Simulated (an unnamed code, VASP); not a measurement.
# BeS: VASP beside the unnamed code

Aim: how closely do two programs agree when they are given the same cell, functional and k mesh?

Main program and level: unnamed code; plane waves, with VASP 6.6.1 beside it; band structure at HSE06.

## (1) The starting structure

It takes space group F-43m (No. 216, cubic). Conventional cell: a = 4.870 Å, b = 4.870 Å, c = 4.870 Å, α = 90.00°, β = 90.00°, γ = 90.00°. Nearest to S lie 4 Be at 2.11 Å. Be has 4 S at 2.11 Å nearest. Farther neighbours and most contacts between anions are not listed.

## (2) the unnamed code: band structure, HSE06

The unnamed code runs on its default PAW (the set named soft_2) files.

Levels along a path test the potential and the projectors away from the mesh points.

Input file input.yaml:

```yaml
crystal:
  lattice:
    - [0.0, 2.4351516489, 2.4351516489]
    - [2.4351516489, 0.0, 2.4351516489]
    - [2.4351516489, 2.4351516489, 0.0]
  atoms:
    - { symbol: S, position: [0.25, 0.25, 0.25] }
    - { symbol: Be, position: [0.0, 0.0, 0.0] }
hamiltonian:
  xc: { exchange: pbe, correlation: pbe, exx: { coeff: 0.25, omega: 0.2 } }
  pseudopotentials: { kind: paw }
kpoints:
  mp_grid: { grid: [5, 5, 5] }
  band_path:
    path:
      - [0.0, 0.0, 0.0]
      - [0.5, 0.0, 0.5]
      - [0.5, 0.22222, 0.72222]
      - [0.40278, 0.34722, 0.75]
      - [0.125, 0.125, 0.25]
      - [0.27778, 0.27778, 0.27778]
      - [0.55556, 0.38889, 0.55556]
      - [0.58333, 0.25, 0.66667]
      - [0.5, 0.30556, 0.69444]
      - [0.48611, 0.48611, 0.52778]
      - [0.625, 0.25, 0.625]
      - [0.5, 0.0, 0.5]
    npoints: 1
scf:
  occupations: { method: gaussian, width: 0.03 }
  n_extra_bands: 7
output:
  forces: true
  stress: true
  eigenvalues: true
  write_density: true
  write_potential: true
  elf: true
  volumetric_format: npy
```

The run is started by

```bash
> dft run input.yaml --threads 4 --pin off --max-ram 9216MiB --backend cpu --events-out ev --progress --plain --runs-dir out
```

Numbers of over 12 decimals in the logs are rounded to 6 here.

The log of the run:

```text
Warning: output.stress: scf.convergence.dr2_threshold = 1e-7 eV (the SCF's general default) is looser than the 2e-10 eV advised for a printed stress (1e-10 eV for each atom of the cell: 2). What an SCF threshold leaves in a stress goes as its square root, and in the free energy as the threshold itself, and one threshold admits the most on a small cell: [figures from the program's tests cut] Set scf.convergence.dr2_threshold to 2e-10 eV or tighter. The threshold is an SCF's pass mark: one that does not reach it within its budget of iterations ends unconverged, or closes short of it on a stop that the run arms, and scf.convergence.dr2_threshold's page says what that costs each kind of run
Warning: output.stress: scf.exx.energy_threshold = 1e-6 eV is looser than the 2e-8 eV advised for a stress under a hybrid functional (1e-8 eV for each atom of the cell: 2). Every SCF of the exchange loop can meet its threshold on dr2 while the loop round them stops early: no threshold on dr2 bounds what that leaves in the stress. Set scf.exx.energy_threshold to 2e-8 eV or tighter. The threshold is the loop's pass mark: a loop that does not reach it within its budget of cycles ends unconverged, and scf.exx.energy_threshold's page has the law
scf.n_extra_bands = 7 over 4 filled bands (N_el = 8.0): the run solves 11 bands
Engine: dft, aarch64-unknown-linux-gnu
Pseudopotentials: kind: paw
Pseudopotential: S, paw, valence charge 6, recommended cutoff 420 eV (normal), S.paw
Pseudopotential: Be, paw, valence charge 2, recommended cutoff 420 eV (normal), Be.paw
Functional definition: unnamed
  parameter a_1 = 0.25
  parameter omega_1 = 0.2/angstrom
  exchange = pbe_x + (-a_1)*pbe_x_sr(omega_1) + a_1*exact_x_sr(omega_1)
  correlation = pbe_c
Crystal: 2 atoms, lattice volume = 28.881 Å³
Basis set: ecut = 420 eV, 537 PW (Γ), exchange–correlation on 48×48×48 points (8 copies of the dense FFT grid, shifted against one another)
Bands: 11, of which v1, the nominal top of the filled ones, is band 4 counted from 1 (3 counted from 0)
Symmetry: 24 space group operations
Space group: F-43m (ITA 216), of the structure as read, at distance tolerance 3.1e-5 Å
k-points: 10 of 125 (time reversal used)
Non-local potential: S, projectors of the file, l = 0: 2, l = 1: 2, l = 2: 2
Non-local potential: Be, projectors of the file, l = 0: 2, l = 1: 2, l = 2: 1
PAW form: soft (Blöchl's): semilocal exchange-correlation on the pseudo side does not see the compensation charge
PAW frozen core: S, regenerated for the run's functional, and the local potential with it (the file was generated under x = pbe(κ = 0.804, μ = 0.219515), c = pbe(β = 0.066725))
PAW frozen core: Be, regenerated for the run's functional, and the local potential with it (the file was generated under x = pbe(κ = 0.804, μ = 0.219515), c = pbe(β = 0.066725))
PAW one-centre angular grid: S, 110 points (default); XC on 64 Gauss nodes
PAW one-centre angular grid: Be, 110 points (default); XC on 64 Gauss nodes
Initial density: superposition of atomic densities (neutral atoms: chi_scale 0, normalization atom), corrected by the library's trained network
Initial wavefunctions: pseudopotential atomic-orbital guess
Functional: x = pbe(κ = 0.804, μ = 0.219515), c = pbe(β = 0.066725), warm-up for x = pbe(κ = 0.804, μ = 0.219515) + 0.25 (exact − pbe) at short range (hse, ω = 0.2 Å⁻¹), c = pbe(β = 0.066725)
SCF iter   1: F=—  HF=-996.950539 eV  |F-HF|=—  |Δ(HF+E_count)|=         —  Δρ=7.79e-4  dr2=1.36e-4  ethr=1.77e-3  ⟨swp⟩=2.0  Hψ=787  notcnv=0
preconditioner: auto → none  [insulator: Δε(μ)=3.413 eV  Ē_g=15.528 eV  σ=0.030 eV  W_gap=1.00  n_scr=0 (ndim 8)  ℏωp=19.5 eV  f_vac=0.000  D(μ)=0.00/eV (n_scr^D=0)]
SCF iter   2: F=-996.950203 eV  HF=-996.950144 eV  |F-HF|=5.93e-5  |Δ(HF+E_count)|=   3.95e-4  Δρ=3.22e-4  dr2=1.72e-5  ethr=1.70e-6  ⟨swp⟩=2.7  Hψ=178  notcnv=0  defer=4
SCF 1 stopped early in 2 iterations: F = -996.950203 eV  dr2 = 1.72e-5
  greatest PAW one-centre occupation: 0.849 electrons in one spin orbital (limit 2), on the S atom at site 0 (counted from 0), in its partial waves of l = 0
Initial density: handed on by an earlier stage of this run
Initial wavefunctions: those handed on with the density
Functional: x = pbe(κ = 0.804, μ = 0.219515) + 0.25 (exact − pbe) at short range (hse, ω = 0.2 Å⁻¹), c = pbe(β = 0.066725)
Exchange kernel: α = 0.2500, screened, ω = 0.2000 Å⁻¹, Wigner–Seitz truncation, v(0) = 1114.1463 eV·Å³, q-mesh 5×5×5, nearest image of the exchange supercell L = 17.22 Å, pair-density grid 15×15×15, without the augmentation charges, whose exchange is taken in its separable form by FFT convolution over the k-point mesh (sized by the pseudopotential files, 20×20×20 at the most), smooth part of the exact exchange by density-matrix convolution
Frozen-core exchange: fock
SCF iter   1: F=—  HF=-997.765776 eV  |F-HF|=—  |Δ(HF+E_count)|=         —  Δρ=3.48e-3  dr2=2.68e-3  ethr=2.16e-6  ⟨swp⟩=7.4  Hψ=544  notcnv=0
preconditioner: auto → none  [insulator: Δε(μ)=4.394 eV  Ē_g=17.472 eV  σ=0.030 eV  W_gap=1.00  n_scr=0 (ndim 8)  ℏωp=19.5 eV  f_vac=0.000  D(μ)=0.00/eV (n_scr^D=0)]
SCF iter   2: F=—  HF=-997.764862 eV  |F-HF|=—  |Δ(HF+E_count)|=   9.14e-4  Δρ=1.60e-3  dr2=5.36e-4  ethr=2.16e-6  ⟨swp⟩=3.0  Hψ=207  notcnv=0
SCF iter   3: F=—  HF=-997.766116 eV  |F-HF|=—  |Δ(HF+E_count)|=   1.25e-3  Δρ=4.63e-4  dr2=5.95e-5  ethr=2.16e-6  ⟨swp⟩=3.2  Hψ=199  notcnv=0  defer=1
iter 4 solved again at ethr=1.35e-8 eV; its pass at ethr=6.89e-7 eV (dr2=1.08e-6 eV) is discarded
SCF iter   4: F=—  HF=-997.766099 eV  |F-HF|=—  |Δ(HF+E_count)|=   1.73e-5  Δρ=6.73e-5  dr2=2.62e-6  ethr=1.35e-8  ⟨swp⟩=3.1  Hψ=410  notcnv=0
SCF iter   5: F=-997.766110 eV  HF=-997.766109 eV  |F-HF|=4.00e-7  |Δ(HF+E_count)|=   1.02e-5  Δρ=5.44e-5  dr2=7.16e-7  ethr=1.35e-8  ⟨swp⟩=3.2  Hψ=196  notcnv=0
SCF 2 stopped early in 5 iterations: F = -997.766110 eV  dr2 = 7.16e-7
  greatest PAW one-centre occupation: 0.856 electrons in one spin orbital (limit 2), on the S atom at site 0 (counted from 0), in its partial waves of l = 0
hybrid outer 1: dexx = +1.547e-3 eV, tail = 2.60e-6 eV
Exchange kernel: α = 0.2500, screened, ω = 0.2000 Å⁻¹, Wigner–Seitz truncation, v(0) = 1114.1463 eV·Å³, q-mesh 5×5×5, nearest image of the exchange supercell L = 17.22 Å, pair-density grid 15×15×15, without the augmentation charges, whose exchange is taken in its separable form by FFT convolution over the k-point mesh (sized by the pseudopotential files, 20×20×20 at the most), smooth part of the exact exchange by density-matrix convolution
Frozen-core exchange: fock
SCF iter   1: F=—  HF=-997.766109 eV  |F-HF|=—  |Δ(HF+E_count)|=         —  Δρ=2.82e-5  dr2=2.35e-7  ethr=1.62e-7  ⟨swp⟩=5.3  Hψ=302  notcnv=0
preconditioner: auto → none  [insulator: Δε(μ)=4.422 eV  Ē_g=17.474 eV  σ=0.030 eV  W_gap=1.00  n_scr=0 (ndim 8)  ℏωp=19.5 eV  f_vac=0.000  D(μ)=0.00/eV (n_scr^D=0)]
SCF iter   2: F=-997.766109 eV  HF=-997.766109 eV  |F-HF|=1.59e-9  |Δ(HF+E_count)|=   7.82e-8  Δρ=8.42e-6  dr2=7.10e-9  ethr=2.44e-9  ⟨swp⟩=2.0  Hψ=150  notcnv=0
SCF 3 converged in 2 iterations: F = -997.766109 eV  dr2 = 7.10e-9
  Residual-converged pass: ⟨swp⟩=3.2  Hψ=193  notcnv=0  max |occ|·‖R‖ = 2.4e-6 eV (tolerance 2.4e-6 eV)  dr2=6.65e-9  dr2_onsite=6.56e-11  max |Δocc| = 0.0e0
hybrid outer 2: dexx = +1.723e-8 eV, tail = 1.46e-8 eV, Δε = 9.99e-4 eV (about 1.09e-4 eV left of the loop's levels)
NSCF: frozen V_eff on 12 k-points
hybrid SCF converged: 2 outer / 7 inner (+2 warm-up), last move |dexx| = 1.72e-8 eV, tail = 1.46e-8 eV
Stability not checked: this state was not tested for a lower state beside it, because the functional holds exact exchange (a hybrid, or Hartree-Fock), whose exchange loop this test does not read (fock_operator; see scf.lower_state_search)
Free energy (F): -997.766109 eV
Frozen-core exchange: fock
Harris-Foulkes:  -997.766109 eV  (|F-HF|=1.59e-9)
Internal energy: -997.766109 eV  (E = F + TS)
E sigma→0 (E₀):  -997.766109 eV
Fermi energy:    6.749734 eV
--- Per-component energies (eV) ---
  E_band       = -8.529105
  E_kinetic    = 127.766272
  E_local      = -116.661068  (includes V_loc(G=0)·N_el)
  E_nonlocal   = 32.458795
  E_hartree    = 36.132539
  E_xc         = -94.436834
  E_vxc        = -87.628771  (∫ρ·V_xc dr)
  E_exx        = -14.364800  (= α·E_x^exact, valence–valence)
  E_paw        = -668.992700  (= ΣΔE_a)
  E_vpaw       = -7.999793  (= ΣTr[D̂ρ^β])
  E_aug_tail   = 0.000001  (compensation charges beyond the density's cutoff)
  E_ewald      = -299.566332
  E_core_change = -0.101981  (= ΣΔE_core)
  E_smearing   = -0.000000  (= −TS)
  E_closure    = -0.000002  (closes the sum)
  Σ components = -997.766109   (vs F -997.766109, Δ=-2.27e-13)
--- Forces (eV/Å), atoms counted from 1 ---
  atom   1  S      0.00000000    -0.00000000     0.00000000
  atom   2  Be     0.00000000    -0.00000000     0.00000000
  max |Σ_I F_I| component: 2.99e-16 eV/Å
--- Stress (GPa, compression-positive) ---
       -0.928773       0.000000      -0.000000
       -0.000000      -0.928773       0.000000
       -0.000000       0.000000      -0.928773
  P = ⅓ Tr σ = -0.9288 GPa (-9.288 kbar)
--- Band table (eV; the first three rows and the last of 10) ---
  k-point 0: bands = [-10.4555, 4.5388, 4.5388, 4.5388, 11.4366, 11.4366, 11.4366, 11.5206, ... 3 higher]
  k-point 1: bands = [-9.9784, 1.9103, 4.0830, 4.0830, 11.2596, 12.1920, 12.1920, 14.2477, ... 3 higher]
  k-point 2: bands = [-8.9471, -1.2150, 3.5161, 3.5161, 11.1470, 12.3976, 12.3976, 16.8209, ... 3 higher]
  k-point 9: bands = [-8.2704, -0.4125, 0.7531, 1.7859, 11.6965, 12.9566, 13.9810, 17.2224, ... 3 higher]
```

Run time: 11 s. Hardware: 4 threads of Arm Neoverse V1, shared host; peak memory 0.52 GiB; 39 s of CPU time.

Reading the cycles: dr2 is the Hartree energy of the density residual (eV), the measure of convergence; HF is the Harris–Foulkes estimate of the energy, which meets the free energy F at convergence.

(Part 1 of 2 ends here.)

[Lines on the potential files, build, host, timing and source positions are cut from VASP's logs without a mark.]

[Logs are printed without paths, hosts, clocks, repeated set-up lines and the standing remarks that a program may print on its own settings, such as how far it seeks lower states.]

[Hosts, paths, dates, database ids (printed as entryN), source tags and the programs' standing remarks are cut or masked in the printed files.]
